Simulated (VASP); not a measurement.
## TiPt3 with vdW-DF2: from relaxation to properties

Aim: relax TiPt3, then compute properties on the relaxed cell. The steps: full relaxation (vdW-DF2), second relaxation, density, ELF and potential (vdW-DF2), band structure (vdW-DF2), density of states (vdW-DF2), bands along the symmetry lines (vdW-DF2 + SOC) and total and projected DOS (vdW-DF2), changed input. The start is a cell from a database of measured crystal structures.

Main program and level: VASP 6.6.1; vdW-DF2; plane waves and PAW (Pt, Ti_sv), in the first sound run; inputs show where later runs differ.

The database entry behind the starting cell is an old determination (1943), so it need not match the best structure at ambient conditions.

### 1. The structure

Before any relaxation, the start is as follows. Symmetry: Pm-3m, No. 221, cubic system. The conventional cell has a = 3.897 Å, b = 3.897 Å, c = 3.897 Å, α = 90.00°, β = 90.00°, γ = 90.00°. Nearest to Pt lie 8 Pt at 2.76 Å and 4 Ti at 2.76 Å. Nearest to Ti lie 12 Pt at 2.76 Å. Farther neighbours are not listed.

Coordinates:

```
Pt Ti
1.0
     3.89700    0.00000    0.00000
     0.00000    3.89700    0.00000
     0.00000    0.00000    3.89700
Pt Ti
3 1
Direct
  0.50000 0.50000 0.00000
  0.50000 0.00000 0.50000
  0.00000 0.50000 0.50000
  0.00000 0.00000 0.00000
```

### 2. Full relaxation (vdW-DF2)

The start need not lie at this functional's minimum. ISIF = 3 frees volume, shape and positions, and EDIFFG sets the threshold on forces and stress at which the search stops. vdW-DF2 was tuned for molecules and tends to expand solids. LUSE_VDW switches on a nonlocal correlation term for dispersion.

Contents of INCAR:

```
SYSTEM = TiPt3
PREC = Accurate
ENCUT = 400
EDIFF = 1E-06
NELM = 100
ISMEAR = 1
SIGMA = 0.2
LREAL = .FALSE.
ALGO = Normal
GGA = ML
AGGAC = 0
LUSE_VDW = .TRUE.
ZAB_VDW = -1.8867
LASPH = .TRUE.
NBANDS = 27
LORBIT = 11
LWAVE = .FALSE.
LCHARG = .FALSE.
KPAR = 2
IBRION = 2
NSW = 60
ISIF = 3
EDIFFG = -0.01
```

Contents of POSCAR:

```
TiPt3
1.0
    3.8970000000      0.0000000000      0.0000000000
    0.0000000000      3.8970000000      0.0000000000
    0.0000000000      0.0000000000      3.8970000000
Pt Ti
3 1
Direct
    0.5000000000      0.5000000000      0.0000000000
    0.5000000000      0.0000000000      0.5000000000
    0.0000000000      0.5000000000      0.5000000000
    0.0000000000      0.0000000000      0.0000000000
```

Contents of KPOINTS:

```
Automatic mesh
0
Gamma
6 6 6
0 0 0
```

The projector-augmented-wave data sets are Pt and Ti_sv (PBE family, release 64).

Started as:

```console
$ mpirun -np 2 vasp_std
```

Log:

```text
[banner, memory and clock lines left out]
running    2 mpi-ranks, on    1 nodes
 distrk:  each k-point on    1 cores,    2 groups
 distr:  one band on    1 cores,    1 groups

 POSCAR found type information on POSCAR PtTi
 POSCAR found :  2 types and       4 ions
|                                                                             |
|               ----> ADVICE to this user running VASP <----                  |
|                                                                             |
|     You have switched on vdW-DFT.                                           |
|     This routine was written and supplied by Jiri Klimes. We recommend      |
|     that you carefully read and cite the following publications:            |
|       J. Klimes, D.R. Bowler, A. Michelides                                 |
|          J. Phys.: Cond Matt. 22 022201 (2010)                              |
|       J. Klimes, D.R. Bowler, A. Michelides                                 |
|          Phys. Rev. B. 83, 195131 (2011)                                    |
|     and references therein.                                                 |
|                                                                             |

|                                                                             |
|               ----> ADVICE to this user running VASP <----                  |
|                                                                             |
|     You enforced a specific xc type in the INCAR file but a different       |
|     [... a line on the potential file left out ...]
|     I HOPE YOU KNOW WHAT YOU ARE DOING!                                     |
|                                                                             |

 LDA part: xc-table for (Slater+PW92), standard interpolation
 POSCAR, INCAR and KPOINTS ok, starting setup
 FFT: planning ... GRIDC
 FFT: planning ... GRID_SOFT
 FFT: planning ... GRID
 WAVECAR not read
 entering main loop
       N       E                     dE             d eps       ncg     rms          rms(c)
DAV:   1     0.348030328031E+03    0.34803E+03   -0.17936E+04  1080   0.139E+03
DAV:   2     0.111579322608E+02   -0.33687E+03   -0.32364E+03  1142   0.381E+02
DAV:   3    -0.161971604885E+02   -0.27355E+02   -0.25853E+02  1428   0.987E+01
DAV:   4    -0.171575710210E+02   -0.96041E+00   -0.95572E+00  1388   0.187E+01
DAV:   5    -0.171808902839E+02   -0.23319E-01   -0.23311E-01  1384   0.275E+00    0.215E+01
DAV:   6    -0.163202735154E+02    0.86062E+00   -0.16458E+01  1385   0.283E+01    0.157E+01
DAV:   7    -0.154448531045E+02    0.87542E+00   -0.25239E+01  1517   0.304E+01    0.104E+01
DAV:   8    -0.147655194137E+02    0.67933E+00   -0.92484E-01  1352   0.840E+00    0.432E+00
DAV:   9    -0.146828642399E+02    0.82655E-01   -0.10994E+00  1593   0.575E+00    0.209E+00
DAV:  10    -0.146463628548E+02    0.36501E-01   -0.12742E-01  1443   0.262E+00    0.483E-01
DAV:  11    -0.146487189982E+02   -0.23561E-02   -0.24943E-03  1238   0.404E-01    0.565E-01
DAV:  12    -0.146460924472E+02    0.26266E-02   -0.12486E-02  1606   0.710E-01    0.947E-02
DAV:  13    -0.146460354386E+02    0.57009E-04   -0.30110E-04  1271   0.127E-01    0.310E-02
DAV:  14    -0.146460324804E+02    0.29582E-05   -0.18686E-05  1455   0.295E-02    0.142E-02
DAV:  15    -0.146460322099E+02    0.27054E-06   -0.72533E-06  1225   0.189E-02
   1 F= -.14646032E+02 E0= -.14649164E+02  d E =-.146460E+02
 curvature:   0.00 expect dE= 0.000E+00 dE for cont linesearch  0.000E+00
 trial: gam= 0.00000 g(F)=  0.000E+00 g(S)=  0.477E+01 ort = 0.000E+00 (trialstep = 0.100E+01)
 search vector abs. value=  0.477E+01
 bond charge predicted
       N       E                     dE             d eps       ncg     rms          rms(c)
DAV:   1    -0.953462974088E+02   -0.80700E+02   -0.17118E+03  1355   0.359E+02    0.127E+02
DAV:   2    -0.709301468661E+02    0.24416E+02   -0.18083E+03  1432   0.431E+02    0.531E+01
DAV:   3    -0.339334810374E+02    0.36997E+02   -0.19810E+02  1300   0.965E+01    0.459E+01
DAV:   4    -0.174672361573E+02    0.16466E+02   -0.22590E+01  1559   0.305E+01    0.327E+01
DAV:   5    -0.297301952024E+02   -0.12263E+02   -0.13050E+02  1680   0.375E+01    0.478E+01
DAV:   6    -0.146022409474E+02    0.15128E+02   -0.23479E+01  1625   0.350E+01    0.223E+01
DAV:   7    -0.142133838415E+02    0.38886E+00   -0.11391E+00  1342   0.436E+00    0.191E+01
DAV:   8    -0.319821415208E+02   -0.17769E+02   -0.58677E+01  1416   0.314E+01    0.483E+01
DAV:   9    -0.156156181731E+02    0.16367E+02   -0.89910E+00  1410   0.292E+01    0.223E+01
DAV:  10    -0.164605151682E+02   -0.84490E+00   -0.66109E-01  1297   0.475E+00    0.264E+01
DAV:  11    -0.135916636061E+02    0.28689E+01   -0.68587E+00  1630   0.119E+01    0.775E+00
DAV:  12    -0.134069083881E+02    0.18476E+00   -0.31592E-01  1370   0.352E+00    0.461E+00
DAV:  13    -0.133559348384E+02    0.50974E-01   -0.72893E-02  1216   0.175E+00    0.367E+00
DAV:  14    -0.132501850310E+02    0.10575E+00   -0.43559E-01  1448   0.397E+00    0.111E+00
DAV:  15    -0.132836884287E+02   -0.33503E-01   -0.20970E-01  1341   0.181E+00    0.191E+00
DAV:  16    -0.132568153972E+02    0.26873E-01   -0.42792E-02  1375   0.130E+00    0.893E-01
DAV:  17    -0.132544026050E+02    0.24128E-02   -0.37758E-03  1442   0.409E-01    0.693E-01
DAV:  18    -0.132512686857E+02    0.31339E-02   -0.34036E-03  1513   0.326E-01    0.459E-01
DAV:  19    -0.132506888746E+02    0.57981E-03   -0.50242E-04  1478   0.118E-01    0.392E-01
DAV:  20    -0.132495307230E+02    0.11582E-02   -0.14044E-03  1612   0.160E-01    0.232E-01
DAV:  21    -0.132494092872E+02    0.12144E-03   -0.54090E-05  1493   0.396E-02    0.206E-01
DAV:  22    -0.132492312798E+02    0.17801E-03   -0.11187E-04  1415   0.723E-02    0.163E-01
DAV:  23    -0.132490409222E+02    0.19036E-03   -0.22725E-04  1520   0.861E-02    0.940E-02
DAV:  24    -0.132490070901E+02    0.33832E-04   -0.30211E-05  1415   0.381E-02    0.692E-02
DAV:  25    -0.132489712156E+02    0.35874E-04   -0.58694E-05  1463   0.515E-02    0.337E-02
DAV:  26    -0.132489637051E+02    0.75104E-05   -0.10200E-05  1357   0.194E-02    0.198E-02
DAV:  27    -0.132489595785E+02    0.41266E-05   -0.11128E-05  1287   0.182E-02    0.467E-03
DAV:  28    -0.132489593986E+02    0.17992E-06   -0.13849E-06   759   0.614E-03
   2 F= -.13248959E+02 E0= -.13258897E+02  d E =0.139707E+01
[...]
3 F= -.15304700E+02 E0= -.15311559E+02  d E =-.658667E+00
[...]
4 F= -.15309809E+02 E0= -.15316483E+02  d E =-.663777E+00
 curvature:  -0.15 expect dE=-0.180E-03 dE for cont linesearch -0.180E-03
 ZBRENT: interpolating
 opt :   0.3016  next Energy=   -15.310034 (dE=-0.664E+00)
 bond charge predicted
       N       E                     dE             d eps       ncg     rms          rms(c)
DAV:   1    -0.153128374819E+02   -0.30277E-02   -0.62196E-02  1131   0.211E+00    0.369E-01
DAV:   2    -0.153101076084E+02    0.27299E-02   -0.96304E-03  1126   0.721E-01    0.150E-01
DAV:   3    -0.153105783769E+02   -0.47077E-03   -0.46508E-03  1546   0.431E-01    0.222E-01
DAV:   4    -0.153099718000E+02    0.60658E-03   -0.26188E-03  1447   0.303E-01    0.546E-02
DAV:   5    -0.153099968403E+02   -0.25040E-04   -0.81618E-05  1488   0.480E-02    0.214E-02
DAV:   6    -0.153100108417E+02   -0.14001E-04   -0.43820E-05  1632   0.207E-02    0.123E-02
DAV:   7    -0.153100102970E+02    0.54470E-06   -0.13952E-06   833   0.631E-03
   5 F= -.15310010E+02 E0= -.15316630E+02  d E =-.663978E+00
 curvature:  -0.19 expect dE=-0.466E-06 dE for cont linesearch -0.466E-06
 trial: gam=-0.00071 g(F)=  0.669E-65 g(S)=  0.242E-05 ort = 0.340E-02 (trialstep = 0.860E+00)
 search vector abs. value=  0.101E-09
 reached required accuracy - stopping structural energy minimisation
```

Elapsed: 2.6 min, on 2 MPI ranks of Intel Xeon Platinum 8488C (Sapphire Rapids), shared host; peak memory 0.65 GiB.

Lines that name or quote the potential files are left out of all logs, and their timing lines are given in words.

OUTCAR, selected parts (step 2):

```text
ion  position               nearest neighbor table
   1  0.500  0.500  0.000-   2 2.76   3 2.76   4 2.76   2 2.76   3 2.76   2 2.76   4 2.76   2 2.76
                             3 2.76   4 2.76   3 2.76   4 2.76
   2  0.500  0.000  0.500-   1 2.76   3 2.76   4 2.76   1 2.76   4 2.76   1 2.76   3 2.76   1 2.76
                             3 2.76   4 2.76   4 2.76   3 2.76
   3  0.000  0.500  0.500-   1 2.76   2 2.76   4 2.76   1 2.76   4 2.76   2 2.76   4 2.76   4 2.76
                             1 2.76   2 2.76   1 2.76   2 2.76
   4  0.000  0.000  0.000-   1 2.76   2 2.76   3 2.76   2 2.76   3 2.76   1 2.76   3 2.76   3 2.76
                             1 2.76   2 2.76   2 2.76   1 2.76

  LATTYP: Found a simple cubic cell.
 ALAT       =     3.8970000000

 Subroutine GETGRP returns: Found 48 space group operations
 (whereof 48 operations were pure point group operations)

The static configuration has the point symmetry O_h .

 Found     20 irreducible k-points:

   k-points           NKPTS =     20   k-points in BZ     NKDIM =     20   number of bands    NBANDS=     27

   dimension x,y,z NGX =    28 NGY =   28 NGZ =   28
   dimension x,y,z NGXF=    56 NGYF=   56 NGZF=   56

   ENCUT  =  400.0 eV  29.40 Ry    5.42 a.u.   6.36  6.36  6.36*2*pi/ulx,y,z

   NELECT =      42.0000    total number of electrons

 k-points in reciprocal lattice and weights: Automatic mesh
   0.00000000  0.00000000  0.00000000       0.005
   0.16666667  0.00000000  0.00000000       0.028
   0.33333333  0.00000000  0.00000000       0.028
   0.50000000  0.00000000  0.00000000       0.014
   0.16666667  0.16666667  0.00000000       0.056
   0.33333333  0.16666667  0.00000000       0.111
   0.50000000  0.16666667  0.00000000       0.056
   0.33333333  0.33333333  0.00000000       0.056
   0.50000000  0.33333333  0.00000000       0.056
[...]
0.50000000  0.50000000  0.33333333       0.028
   0.50000000  0.50000000  0.50000000       0.005

 average (electrostatic) potential at core
       1 -64.8653       2 -64.8653       3 -64.8653       4 -72.5615

 E-fermi :  10.0588

 k-point     1 :       0.0000    0.0000    0.0000
  band No.  band energies     occupation
    ...
     16       8.5439      2.00000
     17       9.4870      2.00040
     18       9.9834      1.59093
     19       9.9834      1.59093
     20       9.9834      1.59091
     21      11.1135     -0.00000
     22      11.1135     -0.00000
     23      11.5884     -0.00000
     24      11.5884     -0.00000
     25      11.5884     -0.00000
    ...

 k-point     2 :       0.1667    0.0000    0.0000
  band No.  band energies     occupation
    ...
     16       8.5781      2.00000
     17       9.0567      2.00000
     18       9.0567      2.00000
     19       9.2279      2.00000
     20       9.9839      1.58774
     21      10.2152      0.02959
     22      10.8765     -0.00000
     23      10.8765     -0.00000
     24      10.9882     -0.00000
     25      11.1626     -0.00000
    ...

 k-point     3 :       0.3333    0.0000    0.0000
  band No.  band energies     occupation
    ...
     17       7.8899      2.00000
     18       8.1854      2.00000
     19       8.3724      2.00000
     20       8.7814      2.00000
     21       9.9852      1.57875
     22      10.1873      0.12395
     23      10.1873      0.12395
     24      10.6749     -0.00012
     25      10.7439     -0.00001
     26      11.5700     -0.00000
    ...

Total vdW correction in eV:      5.7590676

  Total        0.0081805      0.0081805      0.0081805     -0.0000000     -0.0000000     -0.0000000
  in kB        0.1958810      0.1958810      0.1958810     -0.0000000     -0.0000000     -0.0000000
  external PRESSURE =       0.1958810 kB  Pullay stress =       0.0000000 kB

  energy-cutoff  :      400.00
  volume of cell :       66.91
      direct lattice vectors                 reciprocal lattice vectors
     4.059744766 -0.000000000  0.000000000     0.246320904  0.000000000  0.000000000
    -0.000000000  4.059744766  0.000000000     0.000000000  0.246320904  0.000000000
    -0.000000000 -0.000000000  4.059744766    -0.000000000 -0.000000000  0.246320904

 POSITION                                       TOTAL-FORCE (eV/Angst)
 -----------------------------------------------------------------------------------
      2.02987      2.02987      0.00000         0.000000      0.000000      0.000000
      2.02987     -0.00000      2.02987         0.000000     -0.000000      0.000000
     -0.00000      2.02987      2.02987        -0.000000     -0.000000      0.000000
      0.00000      0.00000      0.00000         0.000000      0.000000      0.000000
 -----------------------------------------------------------------------------------
    total drift:                                0.000000      0.000000      0.000000

  FREE ENERGIE OF THE ION-ELECTRON SYSTEM (eV)
  ---------------------------------------------------
  free  energy   TOTEN  =       -15.3100102970 eV

  energy  without entropy=      -15.3298708299  energy(sigma->0) =      -15.31663047

Total vdW correction in eV:      5.7590730

 reached required accuracy - stopping structural energy minimisation

 total charge
# of ion       s       p       d       tot
------------------------------------------
    1        0.671   0.518   8.062   9.251
    2        0.671   0.518   8.062   9.251
    3        0.671   0.518   8.062   9.251
    4        2.190   6.112   1.782  10.084
--------------------------------------------------
tot          4.204   7.665  25.969  37.838

[... 3 further parts left out ...]
```

The k-mesh is coarse for a metal. The PAW data sets were made with PBE, which is usual practice but a small mismatch for other functionals. After so large a change of volume the plane waves of the start cell no longer fit, so the final stress carries a basis-set error. The run keeps the 48 symmetry operations of its start, so it cannot find a distortion of lower symmetry.

Step by step:

```tsv
step	energy less that of the first step (eV)	largest force (eV/Å)	pressure (GPa)	volume (Å³)
1	0.0000	0.0000	31.09	59.18
2	1.3971	0.0000	-24.39	87.33
3	-0.6587	0.0000	-2.11	67.72
4	-0.6638	0.0000	-0.43	67.08
5	-0.6640	0.0000	0.02	66.91
```

```tsv
conventional cell, symmetrised	before	after	change
a (Å)	3.897	4.060	+4.2 %
b (Å)	3.897	4.060	+4.2 %
c (Å)	3.897	4.060	+4.2 %
volume (Å³/atom)	14.80	16.73	+13.1 %
```

The relaxed structure:

```
Pt Ti
1.0
     4.05974    0.00000    0.00000
     0.00000    4.05974    0.00000
     0.00000    0.00000    4.05974
Pt Ti
3 1
Direct
  0.50000 0.50000 0.00000
  0.50000 0.00000 0.50000
  0.00000 0.50000 0.50000
  0.00000 0.00000 0.00000
```

This step gave:

```yaml
electrons: 42
bands: 27
irreducible_k_points: 20
symmetry_operations: 48
free_energy_toten: -15.31 eV
energy_at_zero_smearing: -15.32 eV
fermi_energy: 10.06 eV
pressure: 0.01959 GPa
metallic: yes
scf_cycles_over_all_ionic_steps: 74
```

It ends with forces that vanish by symmetry and a pressure of 0.02 GPa. The volume lies +13.1 % from that of the database's start. That is far more than a functional's usual error.

(Continued in part 2 of 4.)

[Lines on the potential files, build, host, timing and source positions are cut from VASP's logs without a mark.]

[Logs are printed without paths, hosts, clocks, repeated set-up lines and the standing remarks that a program may print on its own settings, such as how far it seeks lower states.]

[Hosts, paths, dates, database ids (printed as entryN), source tags and the programs' standing remarks are cut or masked in the printed files.]

[A measured line is paired with the nearest computed mode of its activity, which favours agreement.]

[In band tables of VASP the shares of atoms and orbitals are scaled to a sum of 1 inside the atoms' spheres.]
